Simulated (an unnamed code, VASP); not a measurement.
# ZrO2: VASP beside the unnamed code, part 2 of 2

Aim: how closely do two programs agree when they are given the same cell, functional and k mesh? The cell is taken from a series of runs on this material, whose earlier steps may have relaxed, scaled, displaced or heated it; both programs get it as it stands.

VASP 6.6.1 and the unnamed code.

So far: Starting point; the unnamed code: dielectric response, PBE.

## Step 3: VASP: dielectric response, PBE

Level of this step: PBE; plane waves and PAW (Zr_sv, O) (VASP).

The same cell, functional and mesh now go to VASP, with its own data sets.

Lines of VASP's logs that name or quote its potential files are left out.

Input file INCAR:

```
SYSTEM = ZrO2
PREC = Accurate
ENCUT = 520
EDIFF = 1E-08
NELM = 120
ISMEAR = 0
SIGMA = 0.01
LREAL = .FALSE.
ALGO = Normal
GGA = PE
NBANDS = 60
LASPH = .TRUE.
LORBIT = 11
LWAVE = .FALSE.
LCHARG = .FALSE.
ISIF = 2
LEPSILON = .TRUE.
GGA_COMPAT = .FALSE.
EFERMI = MIDGAP
KPAR = 2
```

Input file POSCAR:

```
ZrO2
1.0
    5.1462000000      0.0000000000      0.0000000000
    0.0000000000      5.2082000000      0.0000000000
   -0.8543355407      0.0000000000      5.2463940982
Zr O
4 8
Direct
    0.2754000000      0.0395000000      0.2083000000
    0.7246000000      0.5395000000      0.2917000000
    0.7246000000      0.9605000000      0.7917000000
    0.2754000000      0.4605000000      0.7083000000
    0.0700000000      0.3317000000      0.3447000000
    0.9300000000      0.8317000000      0.1553000000
    0.9300000000      0.6683000000      0.6553000000
    0.0700000000      0.1683000000      0.8447000000
    0.4496000000      0.7569000000      0.4792000000
    0.5504000000      0.2569000000      0.0208000000
    0.5504000000      0.2431000000      0.5208000000
    0.4496000000      0.7431000000      0.9792000000
```

Input file KPOINTS:

```
Automatic mesh
0
Gamma
4 4 4
0 0 0
```

PAW data sets: Zr_sv and O (PBE family, release 64).

Launch:

```console
$ mpirun -np 2 vasp_std
```

Numbers of over 12 decimals in the logs are rounded to 6 here.

Log:

```text
[banner, memory and clock lines left out]
running    2 mpi-ranks, on    1 nodes
 distrk:  each k-point on    1 cores,    2 groups
 distr:  one band on    1 cores,    1 groups

 POSCAR found type information on POSCAR ZrO
 POSCAR found :  2 types and      12 ions
 LDA part: xc-table for (Slater+PW92), standard interpolation
 POSCAR, INCAR and KPOINTS ok, starting setup
 FFT: planning ... GRIDC
 FFT: planning ... GRID_SOFT
 FFT: planning ... GRID
 WAVECAR not read
 entering main loop
       N       E                     dE             d eps       ncg     rms          rms(c)
DAV:   1     0.946140588906E+03    0.94614E+03   -0.53992E+04  3600   0.163E+03
DAV:   2    -0.567361149910E+02   -0.10029E+04   -0.96725E+03  4368   0.460E+02
DAV:   3    -0.133140138383E+03   -0.76404E+02   -0.75982E+02  4788   0.121E+02
DAV:   4    -0.138667885524E+03   -0.55277E+01   -0.55224E+01  5768   0.258E+01
DAV:   5    -0.138909286227E+03   -0.24140E+00   -0.24138E+00  4696   0.422E+00    0.527E+01
DAV:   6    -0.114882404718E+03    0.24027E+02   -0.12456E+02  4684   0.504E+01    0.219E+01
DAV:   7    -0.115071133312E+03   -0.18873E+00   -0.88752E+00  5048   0.119E+01    0.131E+01
DAV:   8    -0.115055089887E+03    0.16043E-01   -0.96788E-01  4200   0.494E+00    0.133E+00
DAV:   9    -0.115041869854E+03    0.13220E-01   -0.22851E-01  4576   0.182E+00    0.844E-01
DAV:  10    -0.115044145103E+03   -0.22752E-02   -0.34687E-02  4304   0.103E+00    0.436E-01
DAV:  11    -0.115044729074E+03   -0.58397E-03   -0.34213E-03  4552   0.302E-01    0.709E-02
DAV:  12    -0.115044794753E+03   -0.65680E-04   -0.68875E-04  4204   0.120E-01    0.899E-02
DAV:  13    -0.115044776746E+03    0.18007E-04   -0.29541E-04  4164   0.837E-02    0.293E-02
DAV:  14    -0.115044776277E+03    0.46875E-06   -0.27766E-05  4656   0.272E-02    0.730E-03
DAV:  15    -0.115044777638E+03   -0.13607E-05   -0.21498E-06  4532   0.712E-03    0.252E-03
DAV:  16    -0.115044777728E+03   -0.90098E-07   -0.46609E-07  4280   0.321E-03    0.102E-03
DAV:  17    -0.115044777640E+03    0.87526E-07   -0.35726E-08  3512   0.930E-04    0.221E-04
DAV:  18    -0.115044777704E+03   -0.63956E-07   -0.37843E-09  2264   0.344E-04    0.135E-04
DAV:  19    -0.115044777703E+03    0.18299E-08   -0.11616E-09  2152   0.152E-04
   1 F= -.11504478E+03 E0= -.11504478E+03  d E =0.000000E+00
 Linear response reoptimize wavefunctions to high precision
DAV:   1    -0.115044777708E+03   -0.55079E-08   -0.48674E-10  2148   0.101E-04
DAV:   2    -0.115044777708E+03   -0.94587E-10   -0.23724E-10  2148   0.592E-05
 Linear response G [H, r] |phi>, progress :
  Direction:   1
       N       E                     dE             d eps       ncg     rms
RMM:   1    -0.365758408773E+03   -0.36576E+03    0.28165E+03  8361   0.195E+02
RMM:   2    -0.364757837814E+03    0.10006E+01   -0.15293E+02  7152   0.390E+01
RMM:   3    -0.371801697484E+03   -0.70439E+01   -0.41178E+01  8694   0.139E+01
RMM:   4    -0.372936884688E+03   -0.11352E+01   -0.68031E+00  9241   0.573E+00
RMM:   5    -0.373159737832E+03   -0.22285E+00   -0.11737E+00  9343   0.217E+00
RMM:   6    -0.373192434189E+03   -0.32696E-01   -0.22619E-01  9367   0.959E-01
RMM:   7    -0.373201954762E+03   -0.95206E-02   -0.47903E-02  9520   0.441E-01
RMM:   8    -0.373203811916E+03   -0.18572E-02   -0.14586E-02  9847   0.231E-01
RMM:   9    -0.373204368401E+03   -0.55649E-03   -0.11824E-02  9793   0.129E-01
RMM:  10    -0.373204390681E+03   -0.22280E-04   -0.63151E-04  9814   0.785E-02
RMM:  11    -0.373204484649E+03   -0.93968E-04   -0.12135E-03  9806   0.505E-02
RMM:  12    -0.373204456820E+03    0.27829E-04    0.61637E-04  9714   0.350E-02
RMM:  13    -0.373204473709E+03   -0.16889E-04    0.11520E-03  9678   0.264E-02
RMM:  14    -0.373204450656E+03    0.23053E-04    0.19465E-04  9553   0.215E-02
RMM:  15    -0.373204488587E+03   -0.37930E-04    0.73406E-04  9485   0.188E-02
RMM:  16    -0.373204384580E+03    0.10401E-03    0.70731E-04  9372   0.173E-02
RMM:  17    -0.373204382580E+03    0.20005E-05    0.14014E-03  9354   0.165E-02
RMM:  18    -0.373204385356E+03   -0.27759E-05    0.92265E-04  9301   0.161E-02
RMM:  19    -0.373204390147E+03   -0.47917E-05    0.85689E-04  9263   0.159E-02
 Linear response G [H, r] |phi>, progress :
  Direction:   2
       N       E                     dE             d eps       ncg     rms
RMM:   1    -0.365314864246E+03   -0.36531E+03    0.28262E+03  8343   0.195E+02
RMM:   2    -0.364749740532E+03    0.56512E+00   -0.15353E+02  7110   0.390E+01
RMM:   3    -0.371784787032E+03   -0.70350E+01   -0.41184E+01  8604   0.138E+01
RMM:   4    -0.372920164587E+03   -0.11354E+01   -0.69322E+00  9173   0.569E+00
RMM:   5    -0.373142978149E+03   -0.22281E+00   -0.12485E+00  9297   0.217E+00
RMM:   6    -0.373179090549E+03   -0.36112E-01   -0.26886E-01  9331   0.960E-01
RMM:   7    -0.373186999259E+03   -0.79087E-02   -0.88618E-02  9491   0.444E-01
RMM:   8    -0.373188533053E+03   -0.15338E-02   -0.31851E-02  9813   0.230E-01
[...]
RMM:  15    -0.175774801431E+01   -0.84972E-07   -0.14025E-05  7951   0.107E-03
RMM:  16    -0.175774803422E+01   -0.19915E-07   -0.10563E-05  7531   0.989E-04
RMM:  17    -0.175774805657E+01   -0.22348E-07   -0.82897E-06  7254   0.947E-04
RMM:  18    -0.175774806247E+01   -0.59040E-08   -0.68051E-06  7072   0.919E-04
[...]
RMM:   5    -0.177845462821E+01   -0.41463E-01   -0.23472E-02  8356   0.506E-01    0.195E-01
RMM:   6    -0.179494279363E+01   -0.16488E-01   -0.80392E-03  8767   0.264E-01    0.555E-02
RMM:   7    -0.179807541644E+01   -0.31326E-02   -0.28093E-03  9044   0.127E-01    0.370E-02
RMM:   8    -0.179970051709E+01   -0.16251E-02   -0.10418E-03  8954   0.674E-02    0.171E-02
RMM:   9    -0.180003654027E+01   -0.33602E-03   -0.51769E-04  9594   0.366E-02    0.548E-03
RMM:  10    -0.180019294973E+01   -0.15641E-03   -0.26299E-04  9456   0.193E-02    0.325E-03
RMM:  11    -0.180031886157E+01   -0.12591E-03   -0.15117E-04  9423   0.112E-02    0.164E-03
RMM:  12    -0.180022033593E+01    0.98526E-04   -0.94114E-05  9333   0.694E-03    0.144E-03
RMM:  13    -0.180026451376E+01   -0.44178E-04   -0.36507E-05  9360   0.447E-03    0.477E-04
RMM:  14    -0.180024660476E+01    0.17909E-04   -0.16819E-05  9633   0.296E-03    0.614E-04
[...]
RMM:  18    -0.180025871894E+01   -0.41930E-05    0.24030E-05  9460   0.120E-03    0.435E-04
RMM:  19    -0.180026656241E+01   -0.78435E-05    0.27939E-05  8890   0.114E-03    0.213E-04
RMM:  20    -0.180027380926E+01   -0.72469E-05    0.26251E-05  9144   0.110E-03    0.691E-05
RMM:  21    -0.180027702531E+01   -0.32160E-05    0.29450E-05  8934   0.104E-03    0.116E-04
RMM:  22    -0.180027691875E+01    0.10656E-06    0.29409E-05  8384   0.101E-03    0.107E-04
RMM:  23    -0.180027413894E+01    0.27798E-05    0.29844E-05  8236   0.101E-03    0.252E-05
RMM:  24    -0.180027376912E+01    0.36982E-06    0.29822E-05  7478   0.996E-04    0.132E-05
RMM:  25    -0.180027351660E+01    0.25252E-06    0.28035E-05  7350   0.994E-04    0.398E-06
 change of polarisation eV/A/(eV/A) component  1 :     3.376     0.014     0.124
 dielectric tensor                  component  1 :     5.345     0.018     0.159
 Linear response to external field, progress :
  Direction:   2
       N       E                     dE             d eps       ncg     rms          rms(c)
RMM:   1    -0.165545201646E+01   -0.16555E+01   -0.66472E+00  8063   0.481E+00
RMM:   2    -0.174180211226E+01   -0.86350E-01   -0.16468E-01  7693   0.114E+00    0.195E+00
RMM:   3    -0.172538268692E+01    0.16419E-01   -0.88945E-02  7197   0.114E+00    0.110E+00
RMM:   4    -0.177942341585E+01   -0.54041E-01   -0.31852E-02  7339   0.102E+00    0.324E-01
RMM:   5    -0.181012897743E+01   -0.30706E-01   -0.24297E-02  8822   0.416E-01    0.934E-02
RMM:   6    -0.181582085457E+01   -0.56919E-02   -0.52694E-03  9011   0.193E-01    0.551E-02
RMM:   7    -0.181862053841E+01   -0.27997E-02   -0.18473E-03  8872   0.963E-02    0.326E-02
RMM:   8    -0.181937440727E+01   -0.75387E-03   -0.76047E-04  9075   0.526E-02    0.104E-02
RMM:   9    -0.181957333222E+01   -0.19892E-03   -0.47666E-04  9608   0.282E-02    0.575E-03
RMM:  10    -0.181973404298E+01   -0.16071E-03   -0.21059E-04  9416   0.148E-02    0.334E-03
RMM:  11    -0.181984228964E+01   -0.10825E-03   -0.13029E-04  9437   0.873E-03    0.112E-03
RMM:  12    -0.181980610055E+01    0.36189E-04   -0.63271E-05  9528   0.516E-03    0.924E-04
RMM:  13    -0.181982298032E+01   -0.16880E-04   -0.48013E-05  9554   0.321E-03    0.413E-04
RMM:  14    -0.181983609459E+01   -0.13114E-04   -0.27221E-05  9744   0.211E-03    0.200E-04
[...]
RMM:  18    -0.181984217975E+01    0.69881E-06   -0.13698E-06  9020   0.966E-04    0.382E-05
RMM:  19    -0.181984340064E+01   -0.12209E-05   -0.13426E-07  8319   0.915E-04    0.169E-05
RMM:  20    -0.181984335705E+01    0.43585E-07    0.10881E-06  7775   0.885E-04    0.243E-05
RMM:  21    -0.181984373513E+01   -0.37808E-06    0.19541E-06  7632   0.871E-04    0.201E-05
RMM:  22    -0.181984339241E+01    0.34272E-06    0.26152E-06  7565   0.861E-04    0.340E-05
RMM:  23    -0.181984338624E+01    0.61725E-08    0.28604E-06  7418   0.856E-04    0.380E-05
RMM:  24    -0.181984354580E+01   -0.15956E-06    0.27600E-06  7090   0.853E-04    0.366E-05
RMM:  25    -0.181984365156E+01   -0.10576E-06    0.29625E-06  6859   0.851E-04    0.358E-05
 change of polarisation eV/A/(eV/A) component  2 :     0.014     3.416    -0.078
 dielectric tensor                  component  2 :     0.018     5.396    -0.100
 Linear response to external field, progress :
  Direction:   3
       N       E                     dE             d eps       ncg     rms          rms(c)
RMM:   1    -0.151635199702E+01   -0.15164E+01   -0.57259E+00  8100   0.474E+00
RMM:   2    -0.158956902659E+01   -0.73217E-01   -0.16339E-01  7777   0.113E+00    0.193E+00
RMM:   3    -0.156811801605E+01    0.21451E-01   -0.94211E-02  7040   0.121E+00    0.108E+00
RMM:   4    -0.160916776742E+01   -0.41050E-01   -0.40670E-02  7236   0.952E-01    0.374E-01
RMM:   5    -0.163693867372E+01   -0.27771E-01   -0.22620E-02  8912   0.421E-01    0.180E-01
RMM:   6    -0.165096147558E+01   -0.14023E-01   -0.54113E-03  8391   0.241E-01    0.440E-02
RMM:   7    -0.165311503322E+01   -0.21536E-02   -0.27163E-03  9083   0.133E-01    0.320E-02
RMM:   8    -0.165381084764E+01   -0.69581E-03   -0.10109E-03  9200   0.725E-02    0.191E-02
RMM:   9    -0.165436399815E+01   -0.55315E-03   -0.60226E-04  9643   0.406E-02    0.138E-02
RMM:  10    -0.165456909350E+01   -0.20510E-03   -0.21955E-04  9101   0.251E-02    0.284E-03
RMM:  11    -0.165449489129E+01    0.74202E-04   -0.13236E-04  9491   0.150E-02    0.307E-03
RMM:  12    -0.165453907563E+01   -0.44184E-04   -0.72116E-05  9660   0.941E-03    0.218E-03
RMM:  13    -0.165459280663E+01   -0.53731E-04   -0.35793E-05  9286   0.637E-03    0.520E-04
RMM:  14    -0.165456908341E+01    0.23723E-04   -0.27004E-05  9209   0.437E-03    0.158E-03
RMM:  15    -0.165458061877E+01   -0.11535E-04   -0.98770E-06  9643   0.312E-03    0.113E-03
RMM:  16    -0.165460987565E+01   -0.29257E-04   -0.68775E-06  9026   0.245E-03    0.877E-05
RMM:  17    -0.165460503483E+01    0.48408E-05    0.10382E-06  9744   0.183E-03    0.277E-04
RMM:  18    -0.165460885711E+01   -0.38223E-05   -0.37337E-06  9286   0.153E-03    0.151E-04
RMM:  19    -0.165461253245E+01   -0.36753E-05    0.19069E-06  9364   0.134E-03    0.258E-05
RMM:  20    -0.165461230947E+01    0.22297E-06    0.11026E-06  9082   0.120E-03    0.317E-05
RMM:  21    -0.165461316637E+01   -0.85690E-06    0.95565E-07  8395   0.113E-03    0.577E-06
 change of polarisation eV/A/(eV/A) component  3 :     0.124    -0.078     3.103
 dielectric tensor                  component  3 :     0.159    -0.101     4.993
 Born effective charges drift removed
```

From OUTCAR (step 3):

```text
ion  position               nearest neighbor table
   1  0.275  0.039  0.208-   5 2.05   6 2.06   9 2.15   8 2.16  10 2.18  12 2.24  11 2.27   3 3.33
                             4 3.45   4 3.45   2 3.46   2 3.46   3 3.47   3 3.58
   2  0.725  0.539  0.292-   6 2.05   5 2.06  10 2.15   7 2.16   9 2.18  11 2.24  12 2.27   4 3.33
                             3 3.45   3 3.45   1 3.46   1 3.46   4 3.47   4 3.58
   3  0.725  0.961  0.792-   7 2.05   8 2.06  11 2.15   6 2.16  12 2.18  10 2.24   9 2.27   1 3.33
                             2 3.45   2 3.45   4 3.46   4 3.46   1 3.47   1 3.58
   4  0.275  0.461  0.708-   8 2.05   7 2.06  12 2.15   5 2.16  11 2.18   9 2.24  10 2.27   2 3.33
                             1 3.45   1 3.45   3 3.46   3 3.46   2 3.47   2 3.58
   5  0.070  0.332  0.345-   1 2.05   2 2.06   4 2.16
   6  0.930  0.832  0.155-   2 2.05   1 2.06   3 2.16
   7  0.930  0.668  0.655-   3 2.05   4 2.06   2 2.16
   8  0.070  0.168  0.845-   4 2.05   3 2.06   1 2.16
   9  0.450  0.757  0.479-   1 2.15   2 2.18   4 2.24   3 2.27
  10  0.550  0.257  0.021-   2 2.15   1 2.18   3 2.24   4 2.27
  11  0.550  0.243  0.521-   3 2.15   4 2.18   2 2.24   1 2.27
  12  0.450  0.743  0.979-   4 2.15   3 2.18   1 2.24   2 2.27

  LATTYP: Found a simple monoclinic cell.
 ALAT       =     5.1462000000
 B/A-ratio  =     1.0120477245
 C/A-ratio  =     1.0328980607
 COS(beta)  =    -0.1607253392

 Subroutine GETGRP returns: Found  4 space group operations
 (whereof  2 operations were pure point group operations)

The static configuration has the point symmetry S_2 .
 The point group associated with its full space group is C_2h.

 Found     30 irreducible k-points:

   k-points           NKPTS =     30   k-points in BZ     NKDIM =     30   number of bands    NBANDS=     60

   dimension x,y,z NGX =    40 NGY =   40 NGZ =   40
   dimension x,y,z NGXF=    80 NGYF=   80 NGZF=   80

   ENCUT  =  520.0 eV  38.22 Ry    6.18 a.u.   9.57  9.68  9.88*2*pi/ulx,y,z

   NELECT =      96.0000    total number of electrons

 k-points in reciprocal lattice and weights: Automatic mesh
   0.00000000  0.00000000  0.00000000       0.016
   0.25000000  0.00000000  0.00000000       0.031
   0.50000000  0.00000000  0.00000000       0.016
   0.00000000  0.25000000  0.00000000       0.031
   0.25000000  0.25000000  0.00000000       0.062
   0.50000000  0.25000000  0.00000000       0.031
   0.00000000  0.50000000  0.00000000       0.016
   0.25000000  0.50000000  0.00000000       0.031
   0.50000000  0.50000000  0.00000000       0.016
[...]
0.25000000  0.50000000  0.50000000       0.031
   0.50000000  0.50000000  0.50000000       0.016

 average (electrostatic) potential at core
       1 -76.5312       2 -76.5312       3 -76.5312       4 -76.5312       5 -67.4560
       6 -67.4560       7 -67.4560       8 -67.4560       9 -67.7850      10 -67.7850
      11 -67.7850      12 -67.7850

  Total        5.0783198      4.9120410      4.7668664      0.0000000      0.0000000      0.0097833
  in kB       57.8622620     55.9676848     54.3135689      0.0000000      0.0000000      0.1114709
  external PRESSURE =      56.0478386 kB  Pullay stress =       0.0000000 kB

  energy-cutoff  :      520.00
  volume of cell :      140.62
      direct lattice vectors                 reciprocal lattice vectors
     5.146200000  0.000000000  0.000000000     0.194318138  0.000000000  0.031643237
     0.000000000  5.208200000  0.000000000     0.000000000  0.192004915  0.000000000
    -0.854335541  0.000000000  5.246394098     0.000000000  0.000000000  0.190607107

 POSITION                                       TOTAL-FORCE (eV/Angst)
 -----------------------------------------------------------------------------------
      1.23931      0.20572      1.09282         0.196235      0.079425      0.153865
      3.47973      2.80982      1.53037        -0.196235      0.079425     -0.153865
      3.05256      5.00248      4.15357        -0.196235     -0.079425     -0.153865
      0.81214      2.39838      3.71602         0.196235     -0.079425      0.153865
      0.06574      1.72756      1.80843        -0.114186      0.060860     -0.048912
      4.65329      4.33166      0.81477         0.114186      0.060860      0.048912
      4.22612      3.48064      3.43796         0.114186     -0.060860      0.048912
     -0.36142      0.87654      4.43163        -0.114186     -0.060860     -0.048912
      1.90433      3.94209      2.51407        -0.071093      0.039911     -0.020574
      2.81470      1.33799      0.10912         0.071093      0.039911      0.020574
      2.38753      1.26611      2.73232         0.071093     -0.039911      0.020574
      1.47717      3.87021      5.13727        -0.071093     -0.039911     -0.020574
 -----------------------------------------------------------------------------------
    total drift:                                0.000000     -0.000000     -0.000000

 MACROSCOPIC STATIC DIELECTRIC TENSOR (including local field effects in DFT)
 ------------------------------------------------------
           5.344626     0.000000     0.159052
           0.000000     5.396147     0.000000
           0.159052     0.000000     4.993416
 ------------------------------------------------------

 PIEZOELECTRIC TENSOR (including local field effects)  for field in x, y, z        (C/m^2)
          XX          YY          ZZ          XY          YZ          ZX
  --------------------------------------------------------------------------------
  x     0.00000     0.00000     0.00000     0.00000     0.00000     0.00000
  y     0.00000     0.00000     0.00000     0.00000     0.00000     0.00000
  z     0.00000     0.00000     0.00000     0.00000     0.00000     0.00000

 BORN EFFECTIVE CHARGES (including local field effects) (in |e|, cummulative output)
 ---------------------------------------------------------------------------------
 ion    1
    1     5.56067    -0.43180     0.21148
    2    -0.18203     5.56993     0.17757
    3     0.21028     0.39026     4.93310
 ion    2
    1     5.56067     0.43180     0.21148
    2     0.18203     5.56993    -0.17757
    3     0.21028    -0.39026     4.93310
 ion    3
    1     5.56067    -0.43180     0.21148
    2    -0.18203     5.56993     0.17757
    3     0.21028     0.39026     4.93310
 ion    4
    1     5.56067     0.43180     0.21148
    2     0.18203     5.56993    -0.17757
    3     0.21028    -0.39026     4.93310
 ion    5
    1    -3.07030     1.18195    -0.21410
    2     1.44011    -2.75184    -0.70449
    3    -0.18676    -0.74113    -2.31423
 ion    6
    1    -3.07030    -1.18195    -0.21410
    2    -1.44011    -2.75184     0.70449
    3    -0.18676     0.74113    -2.31423
 ion    7
    1    -3.07030     1.18195    -0.21410
    2     1.44011    -2.75184    -0.70449
    3    -0.18676    -0.74113    -2.31423
 ion    8
    1    -3.07030    -1.18195    -0.21410
    2    -1.44011    -2.75184     0.70449
    3    -0.18676     0.74113    -2.31423
 ion    9
    1    -2.49037     0.16491     0.00262
    2     0.21477    -2.81809     0.41610
    3    -0.02351     0.45360    -2.61888
 ion   10
    1    -2.49037    -0.16491     0.00262
    2    -0.21477    -2.81809    -0.41610
    3    -0.02351    -0.45360    -2.61888
 ion   11
    1    -2.49037     0.16491     0.00262
    2     0.21477    -2.81809     0.41610
    3    -0.02351     0.45360    -2.61888
 ion   12
    1    -2.49037    -0.16491     0.00262
    2    -0.21477    -2.81809    -0.41610
    3    -0.02351    -0.45360    -2.61888
```

## Step 4: Differences

Known differences besides the potentials themselves: fixed occupations in the unnamed code, narrow Gaussian smearing in VASP; VASP's response is taken on the typed mesh, the unnamed code refines its own for the field response alone; the cutoff is 420 eV in the unnamed code and 520 eV in VASP. Total energies have different zeros and are not compared.

The two programs side by side:

```
                                     quantity  unnamed  VASP  difference
                                        ε∞ xx    5.34   5.34     -0.02 %
                                        ε∞ yy    5.39   5.40     -0.03 %
                                        ε∞ zz    5.00   4.99     +0.05 %
Born charge of Zr1 (mean of the diagonal) (e)    5.36   5.35        0.00
 Born charge of O5 (mean of the diagonal) (e)   -2.71  -2.71        0.00
```

## Step 5: Outcome

| Item | Value |
| --- | --- |
| difference in ε∞ zz (dielectric response, PBE) | 0.049 % |

The difference in ε∞ zz is 0.049 % (dielectric response, PBE), within the 5 % picked in this series as the mark of a large difference. How closely two codes agree says nothing of how well the functional describes the real material.

[Lines on the potential files, build, host, timing and source positions are cut from VASP's logs without a mark.]

[Logs are printed without paths, hosts, clocks, repeated set-up lines and the standing remarks that a program may print on its own settings, such as how far it seeks lower states.]

[Hosts, paths, dates, database ids (printed as entryN), source tags and the programs' standing remarks are cut or masked in the printed files.]

[VASP runs that did not converge can be left out without a line of their own.]
